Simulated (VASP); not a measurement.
# YZnSi (P-6m2) in VASP: a series of runs

The runs below take YZnSi through single point, relaxation of cell and atoms, with PBEsol.

Everything below comes from runs of VASP 6.6.1. Logs are shortened: lines on timing, memory, paths and dates and some standing lists are left out, and cuts for length are marked.

**1. The cell of the first run**

It takes space group P-6m2 (No. 187, hexagonal). Conventional cell: a = 4.044 Å, b = 4.044 Å, c = 3.992 Å, α = 90.00°, β = 90.00°, γ = 120.00°. Y (site symmetry -6m2) has 6 Zn at 3.07 Å and 6 Si at 3.07 Å and 8 Y at 3.99 to 4.04 Å within 4.1 Å. Si (site symmetry -6m2) has 3 Zn at 2.33 Å and 6 Y at 3.07 Å within 3.1 Å. Zn (site symmetry -6m2) has 3 Si at 2.33 Å and 6 Y at 3.07 Å within 3.1 Å.

**2. Single point, PBEsol**

File INCAR:

```
  PREC = Accurate
  ENCUT = 520
  EDIFF = 1E-7
  ISMEAR = 0
  SIGMA = 0.1
  LREAL = F
  LASPH = T
  NELM = 60
  ALGO = Normal
  ISIF = 2
  LWAVE = F
  LCHARG = F
  GGA = PS
  NBANDS = 20
```

File KPOINTS:

```
Automatic mesh
0
Gamma
  6 6 4
```

File POSCAR:

```
YZnSi
1.0
    4.0442540015      0.0000000028      0.0000000000
   -2.0221270032      3.5024267033      0.0000000000
    0.0000000000      0.0000000000      3.9921338378
Y Si Zn
1 1 1
Direct
    0.6666666667      0.3333333333      0.0000000000
    0.0000000000      0.0000000000      0.5000000000
    0.3333333333      0.6666666667      0.5000000000
```

Potentials or basis: VASP PAW PBE potentials, release 64 (Y_sv, Si, Zn).

Command:

```bash
$ cat potpaw_PBE.64/Y_sv/POTCAR potpaw_PBE.64/Si/POTCAR potpaw_PBE.64/Zn/POTCAR > POTCAR
$ mpirun -np 1 vasp_std > vasp.out
```

OUTCAR:

```text
PREC = Accurate
   ENCUT = 520
   EDIFF = 1E-7
   ISMEAR = 0
   LREAL = F
   LASPH = T
   NELM = 60
   ISIF = 2
   GGA = PS

 ion  position               nearest neighbor table
   1  0.667  0.333  0.000-   3 3.07   3 3.07   2 3.07   2 3.07   3 3.07   3 3.07   2 3.07   2 3.07
                             2 3.07   2 3.07   3 3.07   3 3.07
   2  0.000  0.000  0.500-   3 2.33   3 2.33   3 2.33   1 3.07   1 3.07   1 3.07   1 3.07   1 3.07
                             1 3.07
   3  0.333  0.667  0.500-   2 2.33   2 2.33   2 2.33   1 3.07   1 3.07   1 3.07   1 3.07   1 3.07
                             1 3.07

  LATTYP: Found a hexagonal cell.
 ALAT       =     4.0442540015
 C/A-ratio  =     0.9871125395

  Lattice vectors:

 A1 = (   4.0442540015,   0.0000000028,   0.0000000000)
 A2 = (  -2.0221270032,   3.5024267033,   0.0000000000)
 A3 = (   0.0000000000,   0.0000000000,   3.9921338378)

Analysis of symmetry for initial positions (statically):
=====================================================================
 Subroutine PRICEL returns:
 Original cell was already a primitive cell.

 Routine SETGRP: Setting up the symmetry group for a
 hexagonal supercell.

 Subroutine GETGRP returns: Found 12 space group operations
 (whereof 12 operations were pure point group operations)
 out of a pool of 24 trial point group operations.

The static configuration has the point symmetry D_3h.

Analysis of symmetry for dynamics (positions and initial velocities):
=====================================================================
 Subroutine PRICEL returns:
 Original cell was already a primitive cell.

 Routine SETGRP: Setting up the symmetry group for a
 hexagonal supercell.

 Subroutine GETGRP returns: Found 12 space group operations
 (whereof 12 operations were pure point group operations)
 out of a pool of 24 trial point group operations.

The dynamic configuration has the point symmetry D_3h.

 Subroutine INISYM returns: Found 12 space group operations
 (whereof 12 operations are pure point group operations),
 and found     1 'primitive' translations

----------------------------------------------------------------------------------------

                                     Primitive cell

  volume of cell :      56.5474

  direct lattice vectors                    reciprocal lattice vectors
     4.044254001  0.000000003  0.000000000     0.247264390  0.142758162  0.000000000
    -2.022127003  3.502426703  0.000000000    -0.000000000  0.285516325  0.000000000
     0.000000000  0.000000000  3.992133838     0.000000000  0.000000000  0.250492604

  length of vectors
     4.044254001  4.044254002  3.992133838     0.285516325  0.285516325  0.250492604

  position of ions in fractional coordinates (direct lattice)
     0.666666667  0.333333333  0.000000000
     0.000000000  0.000000000  0.500000000
     0.333333333  0.666666667  0.500000000

  ion indices of the primitive-cell ions
   primitive index   ion index
                 1           1
                 2           2
                 3           3

----------------------------------------------------------------------------------------

 KPOINTS: Automatic mesh

Automatic generation of k-mesh.
 Grid dimensions read from file:
 generate k-points for:    6    6    4

 Generating k-lattice:

  Cartesian coordinates                     Fractional coordinates (reciprocal lattice)
     0.041210732  0.023793027  0.000000000     0.166666667  0.000000000  0.000000000
    -0.000000000  0.047586054  0.000000000     0.000000000  0.166666667  0.000000000
     0.000000000  0.000000000  0.062623151     0.000000000  0.000000000  0.250000000

  Length of vectors
     0.047586054  0.047586054  0.062623151

  Shift w.r.t. Gamma in fractional coordinates (k-lattice)
     0.000000000  0.000000000  0.000000000

 Subroutine IBZKPT returns following result:
 ===========================================

 Found     21 irreducible k-points:

 Following reciprocal coordinates:
            Coordinates               Weight
  0.000000  0.000000  0.000000      1.000000
  0.166667 -0.000000  0.000000      6.000000
  0.333333 -0.000000  0.000000      6.000000
  0.500000 -0.000000  0.000000      3.000000
  0.166667  0.166667  0.000000      6.000000
  0.333333  0.166667  0.000000     12.000000
[... 13 lines left out ...]
  0.333333  0.166667  0.500000     12.000000
  0.333333  0.333333  0.500000      2.000000
   k-points           NKPTS =     21   k-points in BZ     NKDIM =     21   number of bands    NBANDS=     20
   number of dos      NEDOS =    301   number of ions     NIONS =      3
   total plane-waves  NPLWV =  27000
   dimension x,y,z NGX =    30 NGY =   30 NGZ =   30
   dimension x,y,z NGXF=    60 NGYF=   60 NGZF=   60
   ions per type =               1   1   1
   NGX,Y,Z   is equivalent  to a cutoff of  12.33, 12.33, 12.49 a.u.
   NGXF,Y,Z  is equivalent  to a cutoff of  24.66, 24.66, 24.99 a.u.
 SYSTEM =  unknown system
   PREC   = accura    normal or accurate (medium, high low for compatibility)
   ISTART =      0    job   : 0-new  1-cont  2-samecut
   ICHARG =      2    charge: 1-file 2-atom 10-const
   ISPIN  =      1    spin polarized calculation?
   LNONCOLLINEAR =      F non collinear calculations
   LSORBIT =      F    spin-orbit coupling
   LASPH  =      T    aspherical Exc in radial PAW
   ENCUT  =  520.0 eV  38.22 Ry    6.18 a.u.   7.52  7.52  7.42*2*pi/ulx,y,z
   NELM   =     60;   NELMIN=  2; NELMDL= -5     # of ELM steps
   EDIFF  = 0.1E-06   stopping-criterion for ELM
   LREAL  =      F    real-space projection
   EDIFFG = 0.1E-05   stopping-criterion for IOM
   NSW    =      0    number of steps for IOM
   IBRION =     -1    ionic relax: 0-MD 1-quasi-New 2-CG
   NFREE  =      0    steps in history (QN), initial steepest desc. (CG)
   ISIF   =      2    stress and relaxation
   ISYM   =      2    0-nonsym 1-usesym 2-fastsym
   POTIM  = 0.5000    time-step for ionic-motion
   TEBEG  =    0.0;   TEEND  =   0.0 temperature during run
   PSTRESS=    0.0 pullay stress
   NELECT =      27.0000    total number of electrons
   NUPDOWN=      -1.0000    fix difference up-down
   EMIN   =  10.00;   EMAX   =-10.00  energy-range for DOS
   EFERMI =   0.00;   METHOD = LEGACY
   ISMEAR =     0;   SIGMA  =   0.10  broadening in eV -4-tet -1-fermi 0-gaus
   EFERMI_NEDOS =   21; number of points for ismear=-14 and -15
   IALGO  =     38    algorithm
   IMIX   =      4    mixing-type and parameters
     AMIX     =   0.40;   BMIX     =  1.00
     AMIX_MAG =   1.60;   BMIX_MAG =  1.00
  volume/ion in A,a.u.               =      18.85       127.20
  Fermi-wavevector in a.u.,A,eV,Ry     =   1.279554  2.418006 22.276248  1.637258
  Thomas-Fermi vector in A             =   2.412033
   LORBIT       =      0    0 simple, 1 ext, 2 COOP (PROOUT), +10 PAW based schemes
   GGA     = PS    functional components
   LHFCALC =     F    Hartree Fock is set to
   AEXX    =    0.0000 exact exchange contribution
   IVDW    =     0    specifies the selected vdW correction
   LEPSILON=     F    determine dielectric tensor
   LRPA    =     F    only Hartree local field effects (RPA)
 non-spin polarized calculation
 Gauss-broadening in eV      SIGMA  =   0.10
  energy-cutoff  :      520.00
  volume of cell :       56.55
 maximum number of plane-waves:      1553
   NGX = 15   NGY = 15   NGZ = 15

 number of electron      27.0000018 magnetization

 Free energy of the ion-electron system (eV)
  ---------------------------------------------------
  ext. energy  EPLUGINS =         0.00000000
  ---------------------------------------------------
  free energy    TOTEN  =       -16.22959107 eV

  energy without entropy =      -16.21193104  energy(sigma->0) =      -16.22076106

 E-fermi :   4.6414     XC(G=0): -10.8951

 val. band max:        4.6378585574   @ k =   0.3333  -0.0000   0.2500
 cond. band min:       5.1925304188   @ k =   0.1667   0.1667   0.0000
 fundamental gap:      0.5546718615
 Fermi energy:         4.6414403871

 k-point     1 :       0.0000    0.0000    0.0000
  band No.  band energies     occupation
      1     -37.3414      2.00000
      2     -17.4007      2.00000
      3     -17.3094      2.00000
      4     -17.3094      2.00000
      5      -5.4418      2.00000
      6      -2.9823      2.00000
[... 12 lines left out ...]
     19       8.5936      0.00000
     20      10.1283      0.00000

 k-point     2 :       0.1667   -0.0000    0.0000
  band No.  band energies     occupation
      1     -37.3389      2.00000
      2     -17.3950      2.00000
      3     -17.3531      2.00000
      4     -17.3190      2.00000
      5      -5.1075      2.00000
      6      -2.9978      2.00000
[... 12 lines left out ...]
     19       8.6565      0.00000
     20      10.2664      0.00000

 k-point     3 :       0.3333   -0.0000    0.0000
  band No.  band energies     occupation
      1     -37.3339      2.00000
      2     -17.4385      2.00000
      3     -17.3837      2.00000
      4     -17.3381      2.00000
      5      -4.2915      2.00000
      6      -2.9288      2.00000
[... 12 lines left out ...]
     19       9.5317      0.00000
     20      11.8367      0.00000

 k-point     4 :       0.5000   -0.0000    0.0000
  band No.  band energies     occupation
      1     -37.3313      2.00000
      2     -17.4802      2.00000
      3     -17.3780      2.00000
      4     -17.3475      2.00000
      5      -3.8378      2.00000
      6      -2.8038      2.00000
[... 360 lines left out ...]
 k-point    20 :       0.3333    0.1667    0.5000
  band No.  band energies     occupation
      1     -37.3251      2.00000
      2     -17.5148      2.00000
      3     -17.4304      2.00000
      4     -17.3530      2.00000
      5      -3.7980      2.00000
      6      -2.8364      2.00000
[... 12 lines left out ...]
     19      10.3891      0.00000
     20      10.8621      0.00000

 k-point    21 :       0.3333    0.3333    0.5000
  band No.  band energies     occupation
      1     -37.3239      2.00000
      2     -17.5088      2.00000
      3     -17.4067      2.00000
      4     -17.4008      2.00000
      5      -3.6455      2.00000
      6      -2.8123      2.00000
[... 12 lines left out ...]
     19       9.9492      0.00000
     20      10.2866      0.00000

------------------------ aborting loop because EDIFF is reached ----------------------------------------

  FORCE on cell =-STRESS in cart. coord.  units (eV):
  Direction    XX          YY          ZZ          XY          YZ          ZX
  --------------------------------------------------------------------------------------
  -------------------------------------------------------------------------------------
  Total        0.3765501      0.3765501      0.3792452     -0.0000000      0.0000000      0.0000000
  in kB       10.6689286     10.6689286     10.7452886     -0.0000000      0.0000000      0.0000000
  external PRESSURE =      10.6943820 kB  Pullay stress =       0.0000000 kB

 VOLUME and BASIS-vectors are now :
 -----------------------------------------------------------------------------
  energy-cutoff  :      520.00
  volume of cell :       56.55
      direct lattice vectors                 reciprocal lattice vectors
     4.044254001  0.000000003  0.000000000     0.247264390  0.142758162  0.000000000
    -2.022127003  3.502426703  0.000000000    -0.000000000  0.285516325  0.000000000
     0.000000000  0.000000000  3.992133838     0.000000000  0.000000000  0.250492604

 POSITION                                       TOTAL-FORCE (eV/Angst)
 -----------------------------------------------------------------------------------
      2.02213      1.16748      0.00000        -0.000000      0.000000      0.000000
      0.00000      0.00000      1.99607         0.000000     -0.000000      0.000000
     -0.00000      2.33495      1.99607        -0.000000      0.000000      0.000000
 -----------------------------------------------------------------------------------
    total drift:                               -0.000002      0.000001     -0.000000

  FREE ENERGIE OF THE ION-ELECTRON SYSTEM (eV)
  ---------------------------------------------------
  free  energy   TOTEN  =       -16.2295910664 eV

  energy  without entropy=      -16.2119310446  energy(sigma->0) =      -16.22076106
```

Wall time 45 s (1 thread of Intel Xeon 8259CL, shared host); peak memory 0.2 GiB.

What came out:

```yaml
Free_energy: -16.2296 eV
Pressure: 1.1 GPa
Band_gap_on_the_k_mesh: zero (an odd number of electrons rules out a gap without spin polarisation)
```

Levels at points of the mesh, in eV from the Fermi level:
```
           k point  band 10  band 11  band 12  band 13  band 14  band 15  band 16  band 17  band 18  band 19
(0.00, 0.00, 0.00)    -7.26    -0.75    -0.75    -0.19    -0.13     2.21     3.43     3.43     3.95     3.95
(0.50, 0.00, 0.00)    -6.75    -5.88    -1.26    -0.68    -0.61     2.93     3.61     4.09     4.43     4.50
(0.00, 0.00, 0.50)    -6.82    -4.54     0.65     0.65     1.20     1.20     1.90     1.90     3.76     3.85
(0.50, 0.00, 0.50)    -6.55    -4.75    -2.22    -1.99    -0.97     2.66     4.40     4.52     5.02     5.85
```

Caveat: the k points lie up to 0.39 Å⁻¹ apart, too coarse for converged energies and pressures of a metal; the PAW data sets were made with another functional, which shifts forces and pressure a little.

**3. Single point, PBEsol**

This run uses another cell than the first one, of 19.00 Å³/atom.

File INCAR:

```
PREC = Accurate
ENCUT = 520
EDIFF = 1E-6
ISMEAR = 0
SIGMA = 0.05
LREAL = False
LASPH = True
NELM = 80
ALGO = Normal
ISIF = 2
LWAVE = False
LCHARG = False
GGA = PS
NBANDS = 20
```

File KPOINTS:

```
Automatic mesh
0
Gamma
  9 9 8
```

File POSCAR:

```
YZnSi
1.0
    4.0597683881      0.0000000028      0.0000000000
   -2.0298841965      3.5158625562      0.0000000000
    0.0000000000      0.0000000000      3.9937947916
Y Si Zn
1 1 1
Direct
    0.6666666667      0.3333333333      0.0000000000
    0.0000000000      0.0000000000      0.5000000000
    0.3333333333      0.6666666667      0.5000000000
```

Potentials or basis: VASP PAW PBE potentials, release 64 (Y_sv, Si, Zn).

Command:

```bash
$ cat potpaw_PBE.64/Y_sv/POTCAR potpaw_PBE.64/Si/POTCAR potpaw_PBE.64/Zn/POTCAR > POTCAR
$ mpirun -np 1 vasp_std > vasp.out
```

Wall time 1.9 min (1 thread of Intel Xeon 8259CL, shared host); peak memory 0.24 GiB.

Results (log left out):

* Free energy: -16.2602 eV
* Pressure: 0.2 GPa
* Band gap on the k mesh: zero (an odd number of electrons rules out a gap without spin polarisation)

Levels at points of the mesh, in eV from the Fermi level:
```tsv
k point	band 11	band 12	band 13	band 14	band 15	band 16	band 17	band 18
(0.00, 0.00, 0.00)	-0.93	-0.93	-0.33	-0.28	1.97	3.24	3.24	3.74
(0.00, 0.00, 0.50)	-4.66	0.45	0.45	1.01	1.01	1.74	1.74	3.50
```

Caveat: the PAW data sets were made with another functional, which shifts forces and pressure a little.

**4. Relaxation of cell and atoms, PBEsol**

File INCAR:

```
SYSTEM = YZnSi
PREC     = Accurate       ! precision mode
ENCUT    = 600            ! plane-wave cutoff, eV
EDIFF    = 1E-6           ! SCF threshold, eV
ISMEAR   = 0              ! smearing method
SIGMA    = 0.05           ! smearing width, eV
LREAL    = .False.        ! projectors in reciprocal space
LASPH    = .True.         ! aspherical terms in the spheres
NELM     = 80             ! most SCF steps
ALGO     = Normal         ! electronic algorithm
ISIF     = 3              ! what is computed and relaxed
LWAVE    = .False.        ! write WAVECAR
LCHARG   = .False.        ! write CHGCAR
GGA      = PS             ! functional
IBRION   = 2              ! ionic algorithm
NSW      = 70             ! ionic steps
EDIFFG   = -0.01          ! ionic threshold
```

File KPOINTS:

```
regular mesh
0
Gamma
  9 9 8
  0 0 0
```

File POSCAR:

```
YZnSi
1.0
    4.0442540015      0.0000000028      0.0000000000
   -2.0221270032      3.5024267033      0.0000000000
    0.0000000000      0.0000000000      3.9921338378
Y Si Zn
1 1 1
Direct
    0.6666666667      0.3333333333      0.0000000000
    0.0000000000      0.0000000000      0.5000000000
    0.3333333333      0.6666666667      0.5000000000
```

Command:

```bash
$ cat potpaw_PBE.64/Y_sv/POTCAR potpaw_PBE.64/Si/POTCAR potpaw_PBE.64/Zn/POTCAR > POTCAR
$ mpirun -np 1 vasp_std > vasp.out
```

Wall time 3.2 min (1 thread of Intel Xeon 8259CL, shared host); peak memory 0.26 GiB.

The run converged. Its results:

| Property | Result |
| --- | --- |
| Free energy | -16.2600 eV |
| Relaxed volume | 19.03 Å³/atom |
| Relaxed cell | a = 4.061 Å, b = 4.061 Å, c = 3.998 Å, α = 90.00°, β = 90.00°, γ = 120.00° |
| Space group after relaxing (to 0.1 Å) | P-6m2 (No. 187) |
| Energy gained by relaxing | 0.7 meV/atom |
| Ionic steps | 4 |
| Pressure after relaxing | 0.0 GPa |
| Band gap on the k mesh | zero (an odd number of electrons rules out a gap without spin polarisation) |

Stress tensor (GPa, compression positive):
```
 0.05  0.00  0.00
 0.00  0.05  0.00
 0.00  0.00 -0.08
```

Step by step:
```csv
step,energy change (eV),largest force (eV/Å),pressure (GPa),volume (Å³)
1,0.0000,0.0000,1.04,56.55
2,-0.0008,0.0000,-0.80,57.55
3,-0.0020,0.0000,-0.02,57.11
4,-0.0020,0.0000,0.01,57.10
```

Final structure:
```yaml
crystal:
  lattice:
    - [4.06084, 0.00000, 0.00000]
    - [-2.03042, 3.51679, 0.00000]
    - [0.00000, 0.00000, 3.99804]
  atoms:
    - { symbol: Y, position: [0.66667, 0.33333, 0.00000] }
    - { symbol: Si, position: [0.00000, 0.00000, 0.50000] }
    - { symbol: Zn, position: [0.33333, 0.66667, 0.50000] }
```

Levels at points of the mesh, in eV from the Fermi level:
| k point | band 11 | band 12 | band 13 | band 14 | band 15 | band 16 | band 17 |
| --- | --- | --- | --- | --- | --- | --- | --- |
| (0.00, 0.00, 0.00) | -0.93 | -0.93 | -0.34 | -0.28 | 1.97 | 3.23 | 3.23 |
| (0.00, 0.00, 0.50) | -4.66 | 0.45 | 0.45 | 1.02 | 1.02 | 1.74 | 1.74 |

Caveat: the PAW data sets were made with another functional, which shifts forces and pressure a little.

**5. Summary**

```tsv
task	cell	k mesh	cutoff (eV)	smearing	gap on the mesh (eV)	pressure (GPa)
single point	a = 4.044, b = 4.044, c = 3.992 Å, angles 90.0, 90.0, 120.0°, 3 atoms	6 × 6 × 4	520	gaussian 0.1 eV	none	1.1
single point	a = 4.060, b = 4.060, c = 3.994 Å, angles 90.0, 90.0, 120.0°, 3 atoms	9 × 9 × 8	520	gaussian 0.05 eV	none	0.2
relaxation of cell and atoms	relaxed from a = 4.044, b = 4.044, c = 3.992 Å, angles 90.0, 90.0, 120.0°, 3 atoms	9 × 9 × 8	600	gaussian 0.05 eV	none	0.0
```

Alike in all rows: level PBEsol; potentials or basis VASP PAW PBE potentials, release 64 (Y_sv, Si, Zn); no spin polarisation.

Caveats: some runs use coarse meshes; the PAW data sets were made with another functional, which shifts forces and pressure a little.

Absolute energies hang on the potentials; compare differences alone.

The gap in the log of VASP goes by the Fermi energy; the results here count the filled bands.